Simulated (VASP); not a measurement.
# Y2C in VASP: a series of runs

Runs on Y2C. Level: PBEsol. Tasks: single point.

Program: VASP 6.6.1. These are calculated values, not measurements. Logs are shortened: lines on timing, memory, paths and dates and some standing lists are left out, and cuts for length are marked.

### 1 The cell of the first run

The typed cell holds 3 atoms: a = 6.313 Å, b = 6.354 Å, c = 6.363 Å, α = 33.27°, β = 33.08°, γ = 33.26°.

### 2 Single point, PBEsol (equal xy, yz and zx shear strains of -1 %)

Input file INCAR:

```
PREC = Accurate
ENCUT = 600
EDIFF = 1E-6
ISMEAR = -1
SIGMA = 0.05
LREAL = F
LASPH = T
NELM = 120
ALGO = Normal
ISIF = 2
LWAVE = F
LCHARG = T
GGA = PS
LELF = T
LVHAR = T
NBANDS = 20
GGA_COMPAT = F
```

Input file KPOINTS:

```
regular mesh
0
Gamma
  11 11 11
```

Input file POSCAR:

```
Y2C
1.0
    1.7772472332      1.0073986381      5.9737059001
   -1.8475912406      1.0255228305      5.9918300925
   -0.0194759927     -2.1227414686      5.9984640073
Y C
2 1
Direct
    0.2579300000      0.2579300000      0.2579300000
    0.7420700000      0.7420700000      0.7420700000
    0.0000000000      0.0000000000      0.0000000000
```

Potentials or basis: VASP PAW PBE potentials, release 64 (Y_sv, C).

The run is started by

```sh
$ cat potpaw_PBE.64/Y_sv/POTCAR potpaw_PBE.64/C/POTCAR > POTCAR
$ mpirun -np 1 vasp_std > vasp.out
```

OUTCAR:

```text
PREC = Accurate
   ENCUT = 600
   EDIFF = 1E-6
   ISMEAR = -1
   LREAL = F
   LASPH = T
   NELM = 120
   ISIF = 2
   GGA = PS

 ion  position               nearest neighbor table
   1  0.258  0.258  0.258-   3 2.47   3 2.50   3 2.50   2 3.41   2 3.42   2 3.44   2 3.87   2 3.89
                             2 3.91
   2  0.742  0.742  0.742-   3 2.47   3 2.50   3 2.50   1 3.41   1 3.42   1 3.44   1 3.87   1 3.89
                             1 3.91
   3  0.000  0.000  0.000-   2 2.47   1 2.47   1 2.50   2 2.50   1 2.50   2 2.50

  LATTYP: Found a triclinic cell.
 ALAT       =     3.6249290936
 B/A-ratio  =     1.0043097986
 C/A-ratio  =     1.7416529663
 COS(alpha) =     0.0050941488
 COS(beta)  =     0.2759696589
 COS(gamma) =     0.5064554505

  Lattice vectors:

 A1 = (  -3.6248384738,   0.0181241924,   0.0181241924)
 A2 = (  -1.8281152479,   3.1482642991,  -0.0066339148)
 A3 = (  -1.7772472332,  -1.0073986381,  -5.9737059001)

Analysis of symmetry for initial positions (statically):
=====================================================================
 Subroutine PRICEL returns:
 Original cell was already a primitive cell.

 Routine SETGRP: Setting up the symmetry group for a
 triclinic supercell.

 Subroutine GETGRP returns: Found  2 space group operations
 (whereof  2 operations were pure point group operations)
 out of a pool of  2 trial point group operations.

The static configuration has the point symmetry S_2 .

Analysis of symmetry for dynamics (positions and initial velocities):
=====================================================================
 Subroutine PRICEL returns:
 Original cell was already a primitive cell.

 Routine SETGRP: Setting up the symmetry group for a
 triclinic supercell.

 Subroutine GETGRP returns: Found  2 space group operations
 (whereof  2 operations were pure point group operations)
 out of a pool of  2 trial point group operations.

The dynamic configuration has the point symmetry S_2 .

 Subroutine INISYM returns: Found  2 space group operations
 (whereof  2 operations are pure point group operations),
 and found     1 'primitive' translations

----------------------------------------------------------------------------------------

                                     Primitive cell

  volume of cell :      68.1329

  direct lattice vectors                    reciprocal lattice vectors
     1.777247233  1.007398638  5.973705900     0.276968395  0.160950261  0.057856483
    -1.847591241  1.025522830  5.991830092    -0.274808055  0.158177515  0.055083737
    -0.019475993 -2.122741469  5.998464007    -0.001321098 -0.318288535  0.054068841

  length of vectors
     6.313368509  6.353528022  6.363016667     0.325520892  0.321828855  0.322851013

  position of ions in fractional coordinates (direct lattice)
     0.257930000  0.257930000  0.257930000
     0.742070000  0.742070000  0.742070000
     0.000000000  0.000000000  0.000000000

  ion indices of the primitive-cell ions
   primitive index   ion index
                 1           1
                 2           2
                 3           3

----------------------------------------------------------------------------------------

 KPOINTS: regular mesh

Automatic generation of k-mesh.
 Grid dimensions read from file:
 generate k-points for:   11   11   11

 Generating k-lattice:

  Cartesian coordinates                     Fractional coordinates (reciprocal lattice)
     0.025178945  0.014631842  0.005259680     0.090909091  0.000000000 -0.000000000
    -0.024982550  0.014379774  0.005007612     0.000000000  0.090909091  0.000000000
    -0.000120100 -0.028935321  0.004915349    -0.000000000 -0.000000000  0.090909091

  Length of vectors
     0.029592808  0.029257169  0.029350092

  Shift w.r.t. Gamma in fractional coordinates (k-lattice)
     0.000000000  0.000000000  0.000000000

 Subroutine IBZKPT returns following result:
 ===========================================

 Found    666 irreducible k-points:

 Following reciprocal coordinates:
            Coordinates               Weight
  0.000000  0.000000  0.000000      1.000000
  0.090909 -0.000000  0.000000      2.000000
  0.181818  0.000000  0.000000      2.000000
  0.272727  0.000000  0.000000      2.000000
  0.363636  0.000000  0.000000      2.000000
  0.454545  0.000000  0.000000      2.000000
[... 16 lines left out ...]
  0.454545  0.181818  0.000000      2.000000
 -0.454545  0.181818  0.000000      2.000000
 [... further k-points ...]
   k-points           NKPTS =    666   k-points in BZ     NKDIM =    666   number of bands    NBANDS=     20
   number of dos      NEDOS =    301   number of ions     NIONS =      3
   total plane-waves  NPLWV = 145800
   dimension x,y,z NGX =    50 NGY =   54 NGZ =   54
   dimension x,y,z NGXF=   100 NGYF=  108 NGZF=  108
   ions per type =               2   1
   NGX,Y,Z   is equivalent  to a cutoff of  13.17, 14.13, 14.11 a.u.
   NGXF,Y,Z  is equivalent  to a cutoff of  26.33, 28.26, 28.22 a.u.
 SYSTEM =  unknown system
   PREC   = accura    normal or accurate (medium, high low for compatibility)
   ISTART =      0    job   : 0-new  1-cont  2-samecut
   ICHARG =      2    charge: 1-file 2-atom 10-const
   ISPIN  =      1    spin polarized calculation?
   LNONCOLLINEAR =      F non collinear calculations
   LSORBIT =      F    spin-orbit coupling
   LASPH  =      T    aspherical Exc in radial PAW
   ENCUT  =  600.0 eV  44.10 Ry    6.64 a.u.  12.61 12.69 12.71*2*pi/ulx,y,z
   NELM   =    120;   NELMIN=  2; NELMDL= -5     # of ELM steps
   EDIFF  = 0.1E-05   stopping-criterion for ELM
   LREAL  =      F    real-space projection
   EDIFFG = 0.1E-04   stopping-criterion for IOM
   NSW    =      0    number of steps for IOM
   IBRION =     -1    ionic relax: 0-MD 1-quasi-New 2-CG
   NFREE  =      0    steps in history (QN), initial steepest desc. (CG)
   ISIF   =      2    stress and relaxation
   ISYM   =      2    0-nonsym 1-usesym 2-fastsym
   POTIM  = 0.5000    time-step for ionic-motion
   TEBEG  =    0.0;   TEEND  =   0.0 temperature during run
   PSTRESS=    0.0 pullay stress
   NELECT =      26.0000    total number of electrons
   NUPDOWN=      -1.0000    fix difference up-down
   EMIN   =  10.00;   EMAX   =-10.00  energy-range for DOS
   EFERMI =   0.00;   METHOD = LEGACY
   ISMEAR =    -1;   SIGMA  =   0.05  broadening in eV -4-tet -1-fermi 0-gaus
   EFERMI_NEDOS =   21; number of points for ismear=-14 and -15
   IALGO  =     38    algorithm
   IMIX   =      4    mixing-type and parameters
     AMIX     =   0.40;   BMIX     =  1.00
     AMIX_MAG =   1.60;   BMIX_MAG =  1.00
  volume/ion in A,a.u.               =      22.71       153.26
  Fermi-wavevector in a.u.,A,eV,Ry     =   1.187445  2.243946 19.184571  1.410026
  Thomas-Fermi vector in A             =   2.323596
   LORBIT       =      0    0 simple, 1 ext, 2 COOP (PROOUT), +10 PAW based schemes
   GGA     = PS    functional components
   LHFCALC =     F    Hartree Fock is set to
   AEXX    =    0.0000 exact exchange contribution
   IVDW    =     0    specifies the selected vdW correction
   LEPSILON=     F    determine dielectric tensor
   LRPA    =     F    only Hartree local field effects (RPA)
 non-spin polarized calculation
  energy-cutoff  :      600.00
  volume of cell :       68.13
 maximum number of plane-waves:      2299
   NGX = 25   NGY = 25   NGZ = 25

 number of electron      26.0000001 magnetization

 Free energy of the ion-electron system (eV)
  ---------------------------------------------------
  ext. energy  EPLUGINS =         0.00000000
  ---------------------------------------------------
  free energy    TOTEN  =       -24.23994478 eV

  energy without entropy =      -24.21443171  energy(sigma->0) =      -24.22718825

 E-fermi :   3.1767     XC(G=0):  -9.9893

 val. band max:        3.1754326329   @ k =  -0.2727   0.0000   0.4545
 cond. band min:       3.1768696912   @ k =   0.1818  -0.1818   0.3636
 fundamental gap:      0.0014370583
 Fermi energy:         3.1766545317

 k-point     1 :       0.0000    0.0000    0.0000
  band No.  band energies     occupation
      1     -38.7230      2.00000
      2     -38.6494      2.00000
      3     -19.1041      2.00000
      4     -18.5829      2.00000
      5     -18.5658      2.00000
      6     -18.5022      2.00000
[... 12 lines left out ...]
     19       7.3609      0.00000
     20       8.0233      0.00000

 k-point     2 :       0.0909   -0.0000    0.0000
  band No.  band energies     occupation
      1     -38.7182      2.00000
      2     -38.6474      2.00000
      3     -19.0887      2.00000
      4     -18.6070      2.00000
      5     -18.5930      2.00000
      6     -18.5352      2.00000
[... 12 lines left out ...]
     19       7.5947      0.00000
     20       8.2403      0.00000

 k-point     3 :       0.1818    0.0000    0.0000
  band No.  band energies     occupation
      1     -38.7051      2.00000
      2     -38.6425      2.00000
      3     -19.0480      2.00000
      4     -18.7111      2.00000
      5     -18.6273      2.00000
      6     -18.6199      2.00000
[... 12 lines left out ...]
     19       7.3879      0.00000
     20       8.2821      0.00000

 k-point     4 :       0.2727    0.0000    0.0000
  band No.  band energies     occupation
      1     -38.6870      2.00000
      2     -38.6369      2.00000
      3     -19.0040      2.00000
      4     -18.8385      2.00000
      5     -18.7296      2.00000
      6     -18.6542      2.00000
[... 12 lines left out ...]
     19       7.6135      0.00000
     20       8.1845      0.00000

 k-point     5 :       0.3636    0.0000    0.0000
  band No.  band energies     occupation
      1     -38.6684      2.00000
      2     -38.6337      2.00000
      3     -19.0188      2.00000
      4     -18.9312      2.00000
      5     -18.7698      2.00000
      6     -18.6851      2.00000
[... 12 lines left out ...]
     19       8.1457      0.00000
     20       8.3131      0.00000
[... 353 lines left out ...]
      6     -18.6261      2.00000
[... 12 lines left out ...]
     19       7.6281      0.00000
     20       8.6657      0.00000

 k-point    22 :       0.3636    0.1818    0.0000
  band No.  band energies     occupation
      1     -38.6766      2.00000
      2     -38.6362      2.00000
      3     -19.0007      2.00000
      4     -18.8702      2.00000
      5     -18.7855      2.00000
      6     -18.6425      2.00000
[... 12 lines left out ...]
     19       8.0433      0.00000
     20       8.7871      0.00000

 k-point    23 :       0.4545    0.1818    0.0000
  band No.  band energies     occupation
      1     -38.6604      2.00000
      2     -38.6341      2.00000
      3     -19.0180      2.00000
      4     -18.9251      2.00000
      5     -18.8137      2.00000
      6     -18.6863      2.00000
[... 12 lines left out ...]
     19       8.3459      0.00000
     20       8.7881      0.00000

 k-point    24 :      -0.4545    0.1818    0.0000
  band No.  band energies     occupation
      1     -38.6490      2.00000
      2     -38.6348      2.00000
      3     -19.0365      2.00000
      4     -18.9557      2.00000
      5     -18.8157      2.00000
      6     -18.7402      2.00000
[... 12 lines left out ...]
     19       8.2440      0.00000
     20       8.6421      0.00000

 [... further k-points ...]
[... 5 lines left out ...]
  --------------------------------------------------------------------------------------
  -------------------------------------------------------------------------------------
  Total       -1.5338387     -1.5560736     -0.6524966      0.2187378      0.2014065      0.2125298
  in kB      -36.0689255    -36.5917902    -15.3437589      5.1437211      4.7361668      4.9977360
  external PRESSURE =     -29.3348249 kB  Pullay stress =       0.0000000 kB

 VOLUME and BASIS-vectors are now :
 -----------------------------------------------------------------------------
  energy-cutoff  :      600.00
  volume of cell :       68.13
      direct lattice vectors                 reciprocal lattice vectors
     1.777247233  1.007398638  5.973705900     0.276968395  0.160950261  0.057856483
    -1.847591241  1.025522830  5.991830092    -0.274808055  0.158177515  0.055083737
    -0.019475993 -2.122741469  5.998464007    -0.001321098 -0.318288535  0.054068841

 POSITION                                       TOTAL-FORCE (eV/Angst)
 -----------------------------------------------------------------------------------
     -0.02317     -0.02317      4.63345        -0.062948     -0.054880      0.541903
     -0.06665     -0.06665     13.33055         0.062948      0.054880     -0.541903
      0.00000      0.00000      0.00000        -0.000000      0.000000      0.000000
 -----------------------------------------------------------------------------------
    total drift:                               -0.000000     -0.000000      0.000000

  FREE ENERGIE OF THE ION-ELECTRON SYSTEM (eV)
  ---------------------------------------------------
  free  energy   TOTEN  =       -24.2399447783 eV

  energy  without entropy=      -24.2144317130  energy(sigma->0) =      -24.22718825
```

It took 46 min on 1 thread of Intel Xeon 8259CL, shared host; peak memory 1.2 GiB.

Results:

```yaml
Free_energy: -24.2399 eV
Pressure: -2.9 GPa
Largest_force: 0.548 eV/Å
Band_gap_on_the_k_mesh: zero (bands 13 and 14 overlap by 0.33 eV)
```

Forces in eV/Å, atoms in the order of the input:
```
Y   -0.063 -0.055  0.542
Y    0.063  0.055 -0.542
C    0.000  0.000  0.000
```

Stress tensor (GPa, compression positive):
```
-3.61  0.51  0.50
 0.51 -3.66  0.47
 0.50  0.47 -1.53
```

Caveat: the cell differs from its parent crystal (equal xy, yz and zx shear strains of -1 %); the PAW data sets were made with another functional, which shifts forces and pressure a little.

### 3 Single point, PBEsol (21.35 Å³/atom)

This run uses another cell than the first one, of 21.35 Å³/atom.

Input file INCAR:

```
  ALGO = Normal
  EDIFF = 1E-6
  ENCUT = 520
  GGA = PS
  ISIF = 2
  ISMEAR = -1
  LASPH = True
  LCHARG = False
  LREAL = False
  LWAVE = False
  NBANDS = 20
  NELM = 100
  PREC = Accurate
  SIGMA = 0.05
```

Input file KPOINTS:

```
k-points
0
Gamma
  11 11 11
```

Input file POSCAR:

```
Y2C
1.0
    1.7754207076      1.0250396235      5.8657616190
   -1.7754207076      1.0250396235      5.8657616190
    0.0000000000     -2.0500792469      5.8657616190
Y C
2 1
Direct
    0.2579300000      0.2579300000      0.2579300000
    0.7420700000      0.7420700000      0.7420700000
    0.0000000000      0.0000000000      0.0000000000
```

Potentials or basis: VASP PAW PBE potentials, release 64 (Y_sv, C).

The run is started by

```sh
$ cat potpaw_PBE.64/Y_sv/POTCAR potpaw_PBE.64/C/POTCAR > POTCAR
$ mpirun -np 1 vasp_std > vasp.out
```

It took 9.3 min on 1 thread of Intel Xeon 6975P-C (Granite Rapids), shared host; peak memory 0.46 GiB.

It converged, with:

```
Free energy            : -24.2523 eV
Pressure               : 2.3 GPa
Largest force          : 0.064 eV/Å
Band gap on the k mesh : zero (bands 13 and 14 overlap by 0.31 eV)
```

Forces on the atoms (eV/Å):
```
Y    0.000  0.000  0.064
Y    0.000  0.000 -0.064
C    0.000  0.000  0.000
```

Stress tensor (GPa, compression positive):
```
1.46 0.00 0.00
0.00 1.46 0.00
0.00 0.00 4.12
```

Levels at points of the mesh, in eV from the Fermi level:
| k point | band 9 | band 10 | band 11 | band 12 | band 13 | band 14 | band 15 | band 16 | band 17 | band 18 |
| --- | --- | --- | --- | --- | --- | --- | --- | --- | --- | --- |
| (0.00, 0.00, 0.00) | -9.19 | -3.46 | -1.82 | -1.35 | -1.35 | 2.18 | 2.18 | 2.35 | 4.17 | 4.17 |

Caveat: the PAW data sets were made with another functional, which shifts forces and pressure a little.

(Part 1 of 2 ends here.)
